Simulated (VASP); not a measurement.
# LaPb3 (Pm-3m) in VASP: notebook

LaPb3 is run at these levels: r2SCAN; tasks: single point.

Program: VASP 6.6.1. These are calculated values, not measurements. Logs are shortened: lines on timing, memory, paths and dates and some standing lists are left out, and cuts for length are marked.

### Step 1. The cell of the first run

It takes space group Pm-3m (No. 221, cubic). The conventional cell has a = 4.849 Å, b = 4.849 Å, c = 4.849 Å, α = 90.00°, β = 90.00°, γ = 90.00°. Within 4.5 Å of La (site symmetry m-3m) lie 12 Pb at 3.43 Å. Pb (site symmetry 4/mmm) has 4 La at 3.43 Å and 8 Pb at 3.43 Å within 4.5 Å.

### Step 2. Single point, r2SCAN

Contents of POSCAR:

```
LaPb3
1.0
    4.8487307400      0.0000000000      0.0000000000
    0.0000000000      4.8487307400      0.0000000000
    0.0000000000      0.0000000000      4.8487307400
La Pb
1 3
Direct
    0.0000000000      0.0000000000      0.0000000000
    0.0000000000      0.5000000000      0.5000000000
    0.5000000000      0.0000000000      0.5000000000
    0.5000000000      0.5000000000      0.0000000000
```

Contents of INCAR.step1:

```
SYSTEM = LaPb3
PREC = Accurate ; ENCUT = 520
ISMEAR = -1 ; SIGMA = 0.1
LREAL = .FALSE. ; LASPH = .TRUE.
NELM = 60 ; NBANDS = 34
GGA = PE ; ALGO = Normal
EDIFF = 1E-4 ; LWAVE = .TRUE.
LCHARG = .FALSE.
```

Contents of INCAR.step2:

```
SYSTEM = LaPb3
PREC = Accurate ; ENCUT = 520
EDIFF = 1E-6 ; ISMEAR = -1
SIGMA = 0.1 ; LREAL = .FALSE.
LASPH = .TRUE. ; NELM = 60
ALGO = Normal ; ISIF = 2
LWAVE = .FALSE. ; LCHARG = .FALSE.
METAGGA = R2SCAN ; LMIXTAU = .TRUE.
NBANDS = 34 ; ISTART = 1
```

Contents of KPOINTS:

```
regular mesh
0
G
  7 7 7
  0 0 0
```

Potentials or basis: VASP PAW PBE potentials, release 64 (La, Pb_d).

Launch:

```console
$ cat potpaw_PBE.64/La/POTCAR potpaw_PBE.64/Pb_d/POTCAR > POTCAR
$ cp INCAR.step1 INCAR
$ mpirun -np 1 vasp_std > vasp.out
$ cp INCAR.step2 INCAR
$ mpirun -np 1 vasp_std > vasp.out
```

OUTCAR:

```text
SYSTEM = LaPb3
   PREC = Accurate
   ENCUT = 520
   EDIFF = 1E-6
   ISMEAR = -1
   LREAL = .FALSE.
   LASPH = .TRUE.
   NELM = 60
   ISIF = 2
   METAGGA = R2SCAN
   ISTART = 1

 ion  position               nearest neighbor table
   1  0.000  0.000  0.000-   2 3.43   3 3.43   4 3.43   2 3.43   3 3.43   2 3.43   4 3.43   2 3.43
                             3 3.43   4 3.43   3 3.43   4 3.43
   2  0.000  0.500  0.500-   1 3.43   3 3.43   4 3.43   1 3.43   4 3.43   1 3.43   3 3.43   1 3.43
                             3 3.43   4 3.43   4 3.43   3 3.43
   3  0.500  0.000  0.500-   1 3.43   2 3.43   4 3.43   1 3.43   4 3.43   2 3.43   4 3.43   4 3.43
                             1 3.43   2 3.43   1 3.43   2 3.43
   4  0.500  0.500  0.000-   1 3.43   2 3.43   3 3.43   2 3.43   3 3.43   1 3.43   3 3.43   3 3.43
                             1 3.43   2 3.43   2 3.43   1 3.43

  LATTYP: Found a simple cubic cell.
 ALAT       =     4.8487307400

  Lattice vectors:

 A1 = (   4.8487307400,   0.0000000000,   0.0000000000)
 A2 = (   0.0000000000,   4.8487307400,   0.0000000000)
 A3 = (   0.0000000000,   0.0000000000,   4.8487307400)

Analysis of symmetry for initial positions (statically):
=====================================================================
 Subroutine PRICEL returns:
 Original cell was already a primitive cell.

 Routine SETGRP: Setting up the symmetry group for a
 simple cubic supercell.

 Subroutine GETGRP returns: Found 48 space group operations
 (whereof 48 operations were pure point group operations)
 out of a pool of 48 trial point group operations.

The static configuration has the point symmetry O_h .

Analysis of symmetry for dynamics (positions and initial velocities):
=====================================================================
 Subroutine PRICEL returns:
 Original cell was already a primitive cell.

 Routine SETGRP: Setting up the symmetry group for a
 simple cubic supercell.

 Subroutine GETGRP returns: Found 48 space group operations
 (whereof 48 operations were pure point group operations)
 out of a pool of 48 trial point group operations.

The dynamic configuration has the point symmetry O_h .

 Subroutine INISYM returns: Found 48 space group operations
 (whereof 48 operations are pure point group operations),
 and found     1 'primitive' translations

----------------------------------------------------------------------------------------

[... 81 lines left out ...]
 SYSTEM =  LaPb3
   PREC   = accura    normal or accurate (medium, high low for compatibility)
   ISTART =      1    job   : 0-new  1-cont  2-samecut
   ICHARG =      0    charge: 1-file 2-atom 10-const
   ISPIN  =      1    spin polarized calculation?
   LNONCOLLINEAR =      F non collinear calculations
   LSORBIT =      F    spin-orbit coupling
   LASPH  =      T    aspherical Exc in radial PAW
   ENCUT  =  520.0 eV  38.22 Ry    6.18 a.u.   9.02  9.02  9.02*2*pi/ulx,y,z
   NELM   =     60;   NELMIN=  2; NELMDL=  0     # of ELM steps
   EDIFF  = 0.1E-05   stopping-criterion for ELM
   LREAL  =      F    real-space projection
[... 7 lines left out ...]
   TEBEG  =    0.0;   TEEND  =   0.0 temperature during run
   PSTRESS=    0.0 pullay stress
   NELECT =      53.0000    total number of electrons
   NUPDOWN=      -1.0000    fix difference up-down
   EMIN   =  10.00;   EMAX   =-10.00  energy-range for DOS
   EFERMI =   0.00;   METHOD = LEGACY
   ISMEAR =    -1;   SIGMA  =   0.10  broadening in eV -4-tet -1-fermi 0-gaus
   EFERMI_NEDOS =   21; number of points for ismear=-14 and -15
   IALGO  =     38    algorithm
   IMIX   =      4    mixing-type and parameters
     AMIX     =   0.40;   BMIX     =  1.00
     AMIX_MAG =   1.60;   BMIX_MAG =  1.00
  volume/ion in A,a.u.               =      28.50       192.32
  Fermi-wavevector in a.u.,A,eV,Ry     =   1.268252  2.396648 21.884452  1.608462
  Thomas-Fermi vector in A             =   2.401356
   LORBIT       =      0    0 simple, 1 ext, 2 COOP (PROOUT), +10 PAW based schemes
   METAGGA = R2SCAN    functional components
   LHFCALC =     F    Hartree Fock is set to
   AEXX    =    0.0000 exact exchange contribution
   IVDW    =     0    specifies the selected vdW correction
   LEPSILON=     F    determine dielectric tensor
   LRPA    =     F    only Hartree local field effects (RPA)
 non-spin polarized calculation
  energy-cutoff  :      520.00
  volume of cell :      113.99
 maximum number of plane-waves:      3092
   NGX = 19   NGY = 19   NGZ = 19

 number of electron      53.0000030 magnetization

 Free energy of the ion-electron system (eV)
  ---------------------------------------------------
  ext. energy  EPLUGINS =         0.00000000
  ---------------------------------------------------
  free energy    TOTEN  =      -200.76879741 eV

  energy without entropy =     -200.71001147  energy(sigma->0) =     -200.73940444

 E-fermi :   8.7796     XC(G=0): -11.3321

 val. band max:        8.7197833714   @ k =   0.1429   0.0000   0.0000
 cond. band min:       8.7834994365   @ k =   0.2857   0.2857   0.1429
 fundamental gap:      0.0637160652
 Fermi energy:         8.7795997171

 k-point     1 :       0.0000    0.0000    0.0000
  band No.  band energies     occupation
      1     -25.4510      2.00000
      2      -9.0100      2.00000
      3      -9.0100      2.00000
      4      -9.0100      2.00000
      5      -8.9860      2.00000
      6      -8.8215      2.00000
[... 729 lines left out ...]
     33      11.0359      0.00000
     34      11.7507      0.00000

------------------------ aborting loop because EDIFF is reached ----------------------------------------

  FORCE on cell =-STRESS in cart. coord.  units (eV):
  Direction    XX          YY          ZZ          XY          YZ          ZX
  --------------------------------------------------------------------------------------
  -------------------------------------------------------------------------------------
  Total        2.5908464      2.5908464      2.5908464     -0.0000000     -0.0000000     -0.0000000
  in kB       36.4139718     36.4139718     36.4139718     -0.0000000     -0.0000000     -0.0000000
  external PRESSURE =      36.4139718 kB  Pullay stress =       0.0000000 kB

 VOLUME and BASIS-vectors are now :
 -----------------------------------------------------------------------------
  energy-cutoff  :      520.00
  volume of cell :      113.99
      direct lattice vectors                 reciprocal lattice vectors
     4.848730740  0.000000000  0.000000000     0.206239541  0.000000000  0.000000000
     0.000000000  4.848730740  0.000000000     0.000000000  0.206239541  0.000000000
     0.000000000  0.000000000  4.848730740     0.000000000  0.000000000  0.206239541

 POSITION                                       TOTAL-FORCE (eV/Angst)
 -----------------------------------------------------------------------------------
      0.00000      0.00000      0.00000         0.000000      0.000000      0.000000
      0.00000      2.42437      2.42437         0.000000      0.000000      0.000000
      2.42437      0.00000      2.42437         0.000000      0.000000      0.000000
      2.42437      2.42437      0.00000         0.000000      0.000000      0.000000
 -----------------------------------------------------------------------------------
    total drift:                                0.000000      0.000000      0.000000

  FREE ENERGIE OF THE ION-ELECTRON SYSTEM (eV)
  ---------------------------------------------------
  free  energy   TOTEN  =      -200.7687974090 eV

  energy  without entropy=     -200.7100114739  energy(sigma->0) =     -200.73940444
```

It took 6.1 min on 1 thread of Oxide Virtual Turin-like, shared host; peak memory 0.23 GiB.

What came out:

- Free energy: -200.7688 eV
- Pressure: 3.6 GPa
- Band gap on the k mesh: zero (an odd number of electrons rules out a gap without spin polarisation)

Levels at points of the mesh, in eV from the Fermi level:
| k point | band 22 | band 23 | band 24 | band 25 | band 26 | band 27 | band 28 | band 29 | band 30 | band 31 |
| --- | --- | --- | --- | --- | --- | --- | --- | --- | --- | --- |
| (0.00, 0.00, 0.00) | -7.14 | -2.70 | -2.70 | -2.70 | 0.88 | 0.88 | 0.88 | 1.84 | 1.84 | 1.86 |

Caveat: the cell stands under pressure; the PAW data sets were made with another functional, which shifts forces and pressure a little; spin-orbit coupling is left out, which moves the levels of the heavy elements.

### Step 3. Single point, r2SCAN

This run uses another cell than the first one, of 29.10 Å³/atom.

Contents of POSCAR:

```
LaPb3
1.0
    4.8828778600      0.0000000000      0.0000000000
    0.0000000000      4.8828778600      0.0000000000
    0.0000000000      0.0000000000      4.8828778600
La Pb
1 3
Direct
    0.0000000000      0.0000000000      0.0000000000
    0.0000000000      0.5000000000      0.5000000000
    0.5000000000      0.0000000000      0.5000000000
    0.5000000000      0.5000000000      0.0000000000
```

Contents of INCAR.step1:

```
SYSTEM = LaPb3
ALGO = Normal ; EDIFF = 1E-4
ENCUT = 520 ; GGA = PE
ISMEAR = -1 ; LASPH = .TRUE.
LCHARG = .FALSE. ; LREAL = .FALSE.
LWAVE = .TRUE. ; NBANDS = 34
NELM = 60 ; PREC = Accurate
SIGMA = 0.1
```

Contents of INCAR.step2:

```
SYSTEM = LaPb3
ALGO = Normal ; EDIFF = 1E-6
ENCUT = 520 ; ISIF = 2
ISMEAR = -1 ; ISTART = 1
LASPH = .TRUE. ; LCHARG = .FALSE.
LMIXTAU = .TRUE. ; LREAL = .FALSE.
LWAVE = .FALSE. ; METAGGA = R2SCAN
NBANDS = 34 ; NELM = 60
PREC = Accurate ; SIGMA = 0.1
```

Contents of KPOINTS:

```
k-points
0
G
  7 7 7
  0 0 0
```

Potentials or basis: VASP PAW PBE potentials, release 64 (La, Pb_d).

Launch:

```console
$ cat potpaw_PBE.64/La/POTCAR potpaw_PBE.64/Pb_d/POTCAR > POTCAR
$ cp INCAR.step1 INCAR
$ mpirun -np 1 vasp_std > vasp.out
$ cp INCAR.step2 INCAR
$ mpirun -np 1 vasp_std > vasp.out
```

Run time: 7.4 min. Hardware: 1 thread of Oxide Virtual Turin-like, shared host; peak memory 0.23 GiB.

Results (log left out):

```yaml
Free_energy: -200.8142 eV
Pressure: 2.2 GPa
Band_gap_on_the_k_mesh: zero (an odd number of electrons rules out a gap without spin polarisation)
```

Levels at points of the mesh, in eV from the Fermi level:
```tsv
k point	band 24	band 25	band 26	band 27	band 28	band 29
(0.00, 0.00, 0.00)	-2.64	-2.64	0.87	0.87	0.87	1.79
```

Caveat: the PAW data sets were made with another functional, which shifts forces and pressure a little; spin-orbit coupling is left out, which moves the levels of the heavy elements.

### Step 4. Single point, r2SCAN

This run uses another cell than the first one, of 29.71 Å³/atom.

Contents of POSCAR:

```
LaPb3
1.0
    4.9165539400      0.0000000000      0.0000000000
    0.0000000000      4.9165539400      0.0000000000
    0.0000000000      0.0000000000      4.9165539400
La Pb
1 3
Direct
    0.0000000000      0.0000000000      0.0000000000
    0.0000000000      0.5000000000      0.5000000000
    0.5000000000      0.0000000000      0.5000000000
    0.5000000000      0.5000000000      0.0000000000
```

Contents of INCAR.step1:

```
ALGO     = Normal         # electronic algorithm
EDIFF    = 1E-4           # SCF threshold, eV
ENCUT    = 520            # plane-wave cutoff, eV
GGA      = PE             # functional
ISMEAR   = -1             # smearing method
LASPH    = T              # aspherical terms in the spheres
LCHARG   = F              # write CHGCAR
LREAL    = F              # projectors in reciprocal space
LWAVE    = T              # write WAVECAR
NBANDS   = 34             # bands
NELM     = 100            # most SCF steps
PREC     = Accurate       # precision mode
SIGMA    = 0.1            # smearing width, eV
```

Contents of INCAR.step2:

```
ALGO     = Normal         # electronic algorithm
EDIFF    = 1E-6           # SCF threshold, eV
ENCUT    = 520            # plane-wave cutoff, eV
ISIF     = 2              # what is computed and relaxed
ISMEAR   = -1             # smearing method
ISTART   = 1            
LASPH    = T              # aspherical terms in the spheres
LCHARG   = T              # write CHGCAR
LELF     = T              # ELF
LMIXTAU  = T            
LREAL    = F              # projectors in reciprocal space
LVHAR    = T            
LWAVE    = F              # write WAVECAR
METAGGA  = R2SCAN         # meta-GGA
NBANDS   = 34             # bands
NELM     = 100            # most SCF steps
PREC     = Accurate       # precision mode
SIGMA    = 0.1            # smearing width, eV
```

Contents of KPOINTS:

```
k-points
0
Gamma
  7 7 7
```

Launch:

```console
$ cat potpaw_PBE.64/La/POTCAR potpaw_PBE.64/Pb_d/POTCAR > POTCAR
$ cp INCAR.step1 INCAR
$ mpirun -np 1 vasp_std > vasp.out
$ cp INCAR.step2 INCAR
$ mpirun -np 1 vasp_std > vasp.out
```

Wall time 5.6 min (1 thread of Oxide Virtual Turin-like, shared host); peak memory 0.27 GiB.

It converged, with:

- Free energy: -200.8396 eV
- Pressure: 1.0 GPa
- Band gap on the k mesh: zero (an odd number of electrons rules out a gap without spin polarisation)

Levels at points of the mesh, in eV from the Fermi level:
```tsv
k point	band 24	band 25	band 26	band 27	band 28	band 29
(0.00, 0.00, 0.00)	-2.59	-2.59	0.86	0.86	0.86	1.75
```

Caveat: the PAW data sets were made with another functional, which shifts forces and pressure a little; spin-orbit coupling is left out, which moves the levels of the heavy elements.

### Step 5. Single point, r2SCAN

This run uses another cell than the first one, of 30.32 Å³/atom.

Contents of POSCAR:

```
LaPb3
1.0
    4.9497749113      0.0000000000      0.0000000000
    0.0000000000      4.9497749113      0.0000000000
    0.0000000000      0.0000000000      4.9497749113
La Pb
1 3
Direct
    0.0000000000      0.0000000000      0.0000000000
    0.0000000000      0.5000000000      0.5000000000
    0.5000000000      0.0000000000      0.5000000000
    0.5000000000      0.5000000000      0.0000000000
```

Contents of INCAR.step1:

```
ALGO = Normal
EDIFF = 1E-4
ENCUT = 520
GGA = PE
ISMEAR = -1
LASPH = True
LCHARG = False
LREAL = False
LWAVE = True
NBANDS = 34
NELM = 60
PREC = Accurate
SIGMA = 0.1
```

Contents of INCAR.step2:

```
ALGO = Normal
EDIFF = 1E-7
ENCUT = 520
ISIF = 2
ISMEAR = -1
ISTART = 1
LASPH = True
LCHARG = False
LMIXTAU = True
LREAL = False
LWAVE = False
METAGGA = R2SCAN
NBANDS = 34
NELM = 60
PREC = Accurate
SIGMA = 0.1
```

KPOINTS is that of step 4.

Launch:

```console
$ cat potpaw_PBE.64/La/POTCAR potpaw_PBE.64/Pb_d/POTCAR > POTCAR
$ cp INCAR.step1 INCAR
$ mpirun -np 1 vasp_std > vasp.out
$ cp INCAR.step2 INCAR
$ mpirun -np 1 vasp_std > vasp.out
```

Run time: 8.6 min. Hardware: 1 thread of Oxide Virtual Turin-like, shared host; peak memory 0.27 GiB.

It converged, with:

```yaml
Free_energy: -200.8476 eV
Pressure: -0.1 GPa
Band_gap_on_the_k_mesh: zero (an odd number of electrons rules out a gap without spin polarisation)
```

Levels at points of the mesh, in eV from the Fermi level:
| k point | band 23 | band 24 | band 25 | band 26 | band 27 | band 28 | band 29 | band 30 |
| --- | --- | --- | --- | --- | --- | --- | --- | --- |
| (0.00, 0.00, 0.00) | -2.54 | -2.54 | -2.54 | 0.86 | 0.86 | 0.86 | 1.71 | 1.71 |

Caveat: the PAW data sets were made with another functional, which shifts forces and pressure a little; spin-orbit coupling is left out, which moves the levels of the heavy elements.

### Step 6. Single point, r2SCAN

This run uses another cell than the first one, of 30.32 Å³/atom.

Contents of POSCAR:

```
LaPb3
1.0
    4.9497749100      0.0000000000      0.0000000000
    0.0000000000      4.9497749100      0.0000000000
    0.0000000000      0.0000000000      4.9497749100
La Pb
1 3
Direct
    0.0000000000      0.0000000000      0.0000000000
    0.0000000000      0.5000000000      0.5000000000
    0.5000000000      0.0000000000      0.5000000000
    0.5000000000      0.5000000000      0.0000000000
```

Contents of INCAR.step1:

```
SYSTEM = LaPb3
ALGO = Normal
EDIFF = 1E-4
ENCUT = 520
GGA = PE
ISMEAR = -1
LASPH = .TRUE.
LCHARG = .FALSE.
LREAL = .FALSE.
LWAVE = .TRUE.
NBANDS = 34
NELM = 80
PREC = Accurate
SIGMA = 0.1
```

Contents of INCAR.step2:

```
SYSTEM = LaPb3
ALGO = Normal
EDIFF = 1E-6
ENCUT = 520
ISIF = 2
ISMEAR = -1
ISTART = 1
LASPH = .TRUE.
LCHARG = .TRUE.
LELF = .TRUE.
LMIXTAU = .TRUE.
LREAL = .FALSE.
LVHAR = .TRUE.
LWAVE = .FALSE.
METAGGA = R2SCAN
NBANDS = 34
NELM = 80
PREC = Accurate
SIGMA = 0.1
```

Contents of KPOINTS:

```
k-points
0
G
  7 7 7
  0 0 0
```

Potentials or basis: VASP PAW PBE potentials, release 64 (La, Pb_d).

Launch:

```console
$ cat potpaw_PBE.64/La/POTCAR potpaw_PBE.64/Pb_d/POTCAR > POTCAR
$ cp INCAR.step1 INCAR
$ mpirun -np 1 vasp_std > vasp.out
$ cp INCAR.step2 INCAR
$ mpirun -np 1 vasp_std > vasp.out
```

Run time: 7.4 min. Hardware: 1 thread of Oxide Virtual Turin-like, shared host; peak memory 0.27 GiB.

It converged, with:

| Quantity | Value |
| --- | --- |
| Free energy | -200.8476 eV |
| Pressure | -0.1 GPa |
| Band gap on the k mesh | zero (an odd number of electrons rules out a gap without spin polarisation) |

Levels at points of the mesh, in eV from the Fermi level:
| k point | band 22 | band 23 | band 24 | band 25 | band 26 | band 27 | band 28 | band 29 | band 30 | band 31 |
| --- | --- | --- | --- | --- | --- | --- | --- | --- | --- | --- |
| (0.00, 0.00, 0.00) | -7.16 | -2.54 | -2.54 | -2.54 | 0.86 | 0.86 | 0.86 | 1.71 | 1.71 | 1.79 |

Caveat: the PAW data sets were made with another functional, which shifts forces and pressure a little; spin-orbit coupling is left out, which moves the levels of the heavy elements.

### Step 7. Summary

| cell | gap on the mesh (eV) | pressure (GPa) |
| --- | --- | --- |
| a = 4.849 Å, 4 atoms | none | 3.6 |
| a = 4.883 Å, 4 atoms | none | 2.2 |
| a = 4.917 Å, 4 atoms | none | 1.0 |
| a = 4.950 Å, 4 atoms | none | -0.1 |

Alike in all rows: task single point; level r2SCAN; potentials or basis VASP PAW PBE potentials, release 64 (La, Pb_d); no spin polarisation; k mesh 7 × 7 × 7; cutoff (eV) 520; smearing fermi-dirac 0.1 eV.

Caveats: the PAW data sets were made with another functional, which shifts forces and pressure a little; spin-orbit coupling is left out, which moves the levels of the heavy elements; the cell stands under pressure (at least some runs).

Total energies depend on the potentials used, so only differences within one code and one set of settings carry meaning.

The gap in the log of VASP goes by the Fermi energy; the results here count the filled bands.